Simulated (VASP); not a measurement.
Here is a VASP 6.6.1 calculation.

File INCAR:

```
SYSTEM = Pb2S2O
ALGO = Normal
DIPOL = 0.5 0.5 0.495
EDIFF = 1E-6
ENCUT = 520
GGA = PS
IDIPOL = 3
ISIF = 2
ISMEAR = -1
LASPH = .TRUE.
LCHARG = .FALSE.
LDIPOL = .TRUE.
LREAL = .FALSE.
LWAVE = .FALSE.
NBANDS = 31
NELM = 100
PREC = Accurate
SIGMA = 0.02
```

KPOINTS

```
k-points
0
G
  4 4 1
  0 0 0
```

File POSCAR:

```
Pb2S2O
1.0
    4.2269190000      0.0000000000      0.0000000000
    2.1150546290      3.6596978221      0.0000000000
    0.0000000000      0.0000000000     24.1943482524
Pb S O
2 2 1
Direct
    0.3075857542      0.3075857542      0.4213450584
    0.6410867671      0.6410867671      0.5639477497
    0.6334609872      0.6334609872      0.3492551199
    0.9669620001      0.9669620001      0.4918578112
    0.6410867671      0.6410867671      0.6507448801
```

Potentials or basis: VASP PAW PBE potentials, release 64 (Pb_d, S, O).

Launch:

```bash
$ cat potpaw_PBE.64/Pb_d/POTCAR potpaw_PBE.64/S/POTCAR potpaw_PBE.64/O/POTCAR > POTCAR
$ mpirun -np 1 vasp_std > vasp.out
```

Question: What does it give for the largest force?

Answer: 2.561 eV/Å.

Question: Estimate the band gap on the k mesh.

Answer: 0.14 eV, indirect (least direct gap 0.19 eV).

Forces on the atoms (eV/Å):
```
Pb  -0.029 -0.017 -1.901
Pb  -0.055 -0.032  1.888
S   -0.005 -0.003  1.987
S    0.076  0.044  0.588
O    0.013  0.008 -2.561
```

Caveat: the k mesh is coarse (spacing up to 0.43 Å⁻¹), so the values aren't converged; the PAW data sets were made with another functional, which shifts forces and pressure a little; spin-orbit coupling is left out, which as a rule narrows the gap of such compounds by several tenths of an eV.

The PBEsol single point behind this (5 atoms in its input) needed 3.1 min on one MPI rank of Intel Xeon Platinum 8488C (Sapphire Rapids). The host was shared with other jobs, which can slow a run.
